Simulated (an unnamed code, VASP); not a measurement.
# Cross-check of Te2Mo between VASP and the unnamed code, part 2 of 2

One calculation is typed for both programs; each brings its own data sets. How far apart do they land? The structure shown is the start of the unnamed-code relaxation below; VASP solves that cell, so the two are compared at the walk's first step.

VASP 6.6.1 and the unnamed code.

So far. Step 3 (VASP: single point, LDA, start cell, pair 1): The run ends at a pressure of 1.44 GPa, with forces up to 0.54 eV/Å.

## 7. VASP: single point, LDA, start cell, pair 2

Level of this step: LDA, no spin polarisation; plane waves and PAW (Te, Mo_sv) (VASP).

The same cell, functional (in two slightly different forms), mesh and smearing now go to VASP, with its own data sets.

Contents of INCAR:

```
SYSTEM = Te2Mo
PREC = Accurate
ENCUT = 400
EDIFF = 1E-06
NELM = 120
ISMEAR = 0
SIGMA = 0.02
LREAL = .FALSE.
ALGO = Normal
GGA = PW92
NBANDS = 19
LASPH = .TRUE.
LORBIT = 11
LWAVE = .FALSE.
LCHARG = .FALSE.
ISIF = 2
GGA_COMPAT = .FALSE.
EFERMI = MIDGAP
KPAR = 2
```

Contents of POSCAR:

```
Te2Mo
1.0
    3.2839280000      0.0000000000      0.0000000000
   -1.6419640000      2.8439660000      0.0000000000
    0.0000000000      0.0000000000     16.5959630000
Te Mo
2 1
Direct
    0.3333333333      0.6666666667      0.8975549656
    0.3333333333      0.6666666667      0.1024450344
    0.0000000000      0.0000000000      0.0000000000
```

Contents of KPOINTS:

```
Automatic mesh
0
Gamma
9 9 2
0 0 0
```

PAW data sets: Te and Mo_sv (LDA family, release 64).

Command:

```console
mpirun -np 2 vasp_std
```

Numbers of over 12 decimals in the logs are rounded to 6 here.

Output:

```text
[banner, memory and clock lines left out]
running    2 mpi-ranks, on    1 nodes
[...]
[... a notice as in an earlier step ...]

 LDA part: xc-table for (Slater(with rela. corr.)+PW92), standard interpolation
 POSCAR, INCAR and KPOINTS ok, starting setup
[...]
entering main loop
       N       E                     dE             d eps       ncg     rms          rms(c)
DAV:   1     0.124814002910E+03    0.12481E+03   -0.10895E+04  1240   0.926E+02
DAV:   2    -0.137730950285E+02   -0.13859E+03   -0.13586E+03  1243   0.231E+02
DAV:   3    -0.201785239071E+02   -0.64054E+01   -0.63533E+01  1157   0.427E+01
DAV:   4    -0.203408314941E+02   -0.16231E+00   -0.16223E+00  1336   0.689E+00
[...]
DAV:  18    -0.196960362472E+02   -0.13977E-04   -0.41922E-07   843   0.246E-03    0.738E-03
DAV:  19    -0.196960452467E+02   -0.89995E-05   -0.46688E-07   779   0.292E-03    0.235E-03
DAV:  20    -0.196960457660E+02   -0.51923E-06   -0.14011E-08   672   0.644E-04
   1 F= -.19696046E+02 E0= -.19696046E+02  d E =0.000000E+00
```

OUTCAR, selected parts (step 7):

```text
  Total        9.2252633      9.2252693     10.9496940     -0.0000000      0.0000000      0.0000000
  in kB       95.3605764     95.3606387    113.1858358     -0.0000000      0.0000000      0.0000000
  external PRESSURE =     101.3023503 kB  Pullay stress =       0.0000000 kB

 POSITION                                       TOTAL-FORCE (eV/Angst)
 -----------------------------------------------------------------------------------
     -0.00000      1.89598     14.89579         0.000000     -0.000000     -3.247963
     -0.00000      1.89598      1.70017         0.000000     -0.000000      3.247963
      0.00000      0.00000      0.00000        -0.000000      0.000000      0.000000
 -----------------------------------------------------------------------------------
    total drift:                                0.000000      0.000025     -0.000000

  FREE ENERGIE OF THE ION-ELECTRON SYSTEM (eV)
  ---------------------------------------------------
  free  energy   TOTEN  =       -19.6960457660 eV

  energy  without entropy=      -19.6960457660  energy(sigma->0) =      -19.69604577

[... 1 part as in an earlier step ...]

[... 2 further parts left out ...]
[key lines of the parts left out:]
E-fermi :   1.7847
```

The run ends at a pressure of 10.13 GPa, with forces up to 3.2 eV/Å.

## 8. Differences

What differs besides the data sets and the points named for the pairs above, as far as they apply: the data sets hold 46 valence electrons in the unnamed code (on its default PAW (the set named soft_2) files) and 26 in VASP. Total energies have different zeros and are not compared.

Forces (eV/Å; atoms numbered as in POSCAR):

```
atom       unnamed x, y, z          VASP x, y, z
 Te1  0.000, 0.000, -3.176  0.000, 0.000, -3.248
 Te2   0.000, 0.000, 3.176   0.000, 0.000, 3.248
 Mo3   0.000, 0.000, 0.000   0.000, 0.000, 0.000
```

The forces differ by 34 meV/Å r.m.s., which is 2.2 % of the r.m.s. force of 1.531 eV/Å (both taken over all components).

## 9. The unnamed code: relaxation, LDA

The two programs are compared at the cell with which this relaxation starts, whose forces are those of its first step. The cell compared in this pair holds 164.11 Å³, against 155.00 Å³ for the pair before.

The structure compared here is the start of the unnamed-code relaxation; VASP solves that cell, so the two are compared at the walk's first step.

Contents of input.yaml:

```yaml
crystal:
  lattice:
    - [3.3470962649, -2.714e-07, 0.0]
    - [-1.6735478974, 2.89867053, 0.0]
    - [0.0, 0.0, 16.9151938315]
  atoms:
    - { symbol: Te, position: [0.3333333333, 0.6666666667, 0.8975549916] }
    - { symbol: Te, position: [0.3333333333, 0.6666666667, 0.1024450084] }
    - { symbol: Mo, position: [0.0, 0.0, 0.0] }
kpoints:
  mp_grid: { grid: [9, 9, 2] }
hamiltonian:
  xc: lda
scf:
  occupations: { method: gaussian, width: 0.02 }
output:
  forces: true
  stress: true
  eigenvalues: true
relax:
  adjacent_minimum: "off"
  f_tol: 0.001
  max_steps: 60
  cell: { stress_tol: 0.02, fix: [volume] }
```

Command:

```console
dft run input.yaml --threads 4 --pin off --max-ram 8192MiB --backend cpu --events-out ev --progress --plain --runs-dir out
```

Output:

```text
[...]
Crystal: 3 atoms, lattice volume = 164.113 Å³
Basis set: ecut = 420 eV, 3237 PW (Γ)
Bands: 28, of which v1, the nominal top of the filled ones, is band 23 counted from 1 (22 counted from 0)
Symmetry: 12 space group operations
[...]
k-points: 24 of 162 (time reversal used)
[...]
--- Relaxed structure (6 steps of the walk, 6 accepted, 1 SCFs on fresh bases) ---
[...]
cell:  # Å, volume = 164.1134 Å³
    - [3.466440, -2.8108337662185876e-7, 0.0]
    - [-1.733220, 3.002025, 0.0]
    - [0.0, 0.0, 15.770524]
  atoms:
    - { symbol: Te, position: [0.333333, 0.666667, 0.886185] }
    - { symbol: Te, position: [0.333333, 0.666667, 0.113815] }
    - { symbol: Mo, position: [0.0, -2.878355989888598e-17, 0] }
[key lines of the parts left out:]
SCF converged after 8 iterations
Free energy (F): -18497.970185 eV
Fermi energy:    3.307362 eV
P = ⅓ Tr σ = 0.0046 GPa (0.046 kbar)
```

Elapsed: 15 s, on 4 threads of Arm Neoverse V2, shared host; peak memory 0.55 GiB.

## 10. VASP: single point, LDA, start cell, pair 3

The same cell, functional (in two slightly different forms), mesh and smearing now go to VASP, with its own data sets.

INCAR is that of step 7.

Contents of POSCAR:

```
Te2Mo
1.0
    3.3470960000      0.0000000000      0.0000000000
   -1.6735480000      2.8986710000      0.0000000000
    0.0000000000      0.0000000000     16.9151940000
Te Mo
2 1
Direct
    0.3333333333      0.6666666667      0.8975550029
    0.3333333333      0.6666666667      0.1024449971
    0.0000000000      0.0000000000      0.0000000000
```

KPOINTS is that of step 7.

Command:

```console
mpirun -np 2 vasp_std
```

Output:

```text
[... set-up lines as in an earlier step ...]
 entering main loop
       N       E                     dE             d eps       ncg     rms          rms(c)
DAV:   1     0.115849407214E+03    0.11585E+03   -0.10769E+04  1256   0.923E+02
DAV:   2    -0.142752184898E+02   -0.13012E+03   -0.12686E+03  1197   0.222E+02
DAV:   3    -0.206481267716E+02   -0.63729E+01   -0.63237E+01  1193   0.415E+01
DAV:   4    -0.207982944894E+02   -0.15017E+00   -0.15006E+00  1348   0.650E+00
[...]
DAV:  20    -0.201485443996E+02   -0.17181E-05   -0.40236E-08   655   0.783E-04    0.705E-04
DAV:  21    -0.201485455516E+02   -0.11520E-05   -0.54114E-08   680   0.669E-04    0.402E-04
DAV:  22    -0.201485455933E+02   -0.41756E-07   -0.28564E-09   607   0.310E-04
   1 F= -.20148546E+02 E0= -.20148546E+02  d E =0.000000E+00
```

Parts of OUTCAR (step 10):

```text
  Total        5.5689977      5.5690009      6.6781738     -0.0000000      0.0000000     -0.0000000
  in kB       54.3680235     54.3680548     65.1964912     -0.0000000      0.0000000     -0.0000000
  external PRESSURE =      57.9775232 kB  Pullay stress =       0.0000000 kB

 POSITION                                       TOTAL-FORCE (eV/Angst)
 -----------------------------------------------------------------------------------
     -0.00000      1.93245     15.18232        -0.000000      0.000000     -1.953725
     -0.00000      1.93245      1.73288        -0.000000      0.000000      1.953725
      0.00000      0.00000      0.00000         0.000000     -0.000000      0.000000
 -----------------------------------------------------------------------------------
    total drift:                                0.000000      0.000020     -0.000000

  FREE ENERGIE OF THE ION-ELECTRON SYSTEM (eV)
  ---------------------------------------------------
  free  energy   TOTEN  =       -20.1485455933 eV

  energy  without entropy=      -20.1485455933  energy(sigma->0) =      -20.14854559

[... 1 part as in an earlier step ...]

[... 2 further parts left out ...]
[key lines of the parts left out:]
E-fermi :   1.3900
```

The run ends at a pressure of 5.80 GPa, with forces up to 2.0 eV/Å.

## 11. Comparison

What differs besides the data sets and the points named for the pairs above, as far as they apply: the data sets hold 46 valence electrons in the unnamed code (on its default PAW (the set named soft_2) files) and 26 in VASP. Total energies have different zeros and are not compared.

Forces (eV/Å; atoms numbered as in POSCAR):

```
atom       unnamed x, y, z          VASP x, y, z
 Te1  0.000, 0.000, -1.891  0.000, 0.000, -1.954
 Te2   0.000, 0.000, 1.891   0.000, 0.000, 1.954
 Mo3   0.000, 0.000, 0.000   0.000, 0.000, 0.000
```

The forces differ by 29 meV/Å r.m.s., which is 3.2 % of the r.m.s. force of 0.921 eV/Å (both taken over all components).

## 12. What came out

| Quantity | Value |
| --- | --- |
| r.m.s. force difference (single point, LDA, start cell, pair 1) | 9.3 % of the r.m.s. force |
| r.m.s. force difference (single point, LDA, start cell, pair 2) | 2.2 % of the r.m.s. force |
| r.m.s. force difference (single point, LDA, start cell, pair 3) | 3.2 % of the r.m.s. force |

In words: The r.m.s. force difference is 9.3 % of the r.m.s. force (single point, LDA, start cell, pair 1), beyond the 3 % picked in this series as the mark of a large difference. The data sets hold unlike numbers of valence electrons (46 in the unnamed code and 26 in VASP), so part of the differences may come from the potentials. Single point, LDA, start cell, pair 1, VASP with the data sets Te_sv_GW and Mo and a cutoff of 520 eV: r.m.s. force difference goes from 24 to 2.7 meV/Å. What causes the difference of the single point, LDA, start cell, pair 3 pair stays open here. 2 further pairs of this series are not shown here. Such differences can come from data sets, numerical settings and the points named under the comparisons, not from the functional's error against experiment.

[Lines on the potential files, build, host, timing and source positions are cut from VASP's logs without a mark.]

[Logs are printed without paths, hosts, clocks, repeated set-up lines and the standing remarks that a program may print on its own settings, such as how far it seeks lower states.]

[Hosts, paths, dates, database ids (printed as entryN), source tags and the programs' standing remarks are cut or masked in the printed files.]

[VASP runs that did not converge can be left out without a line of their own.]
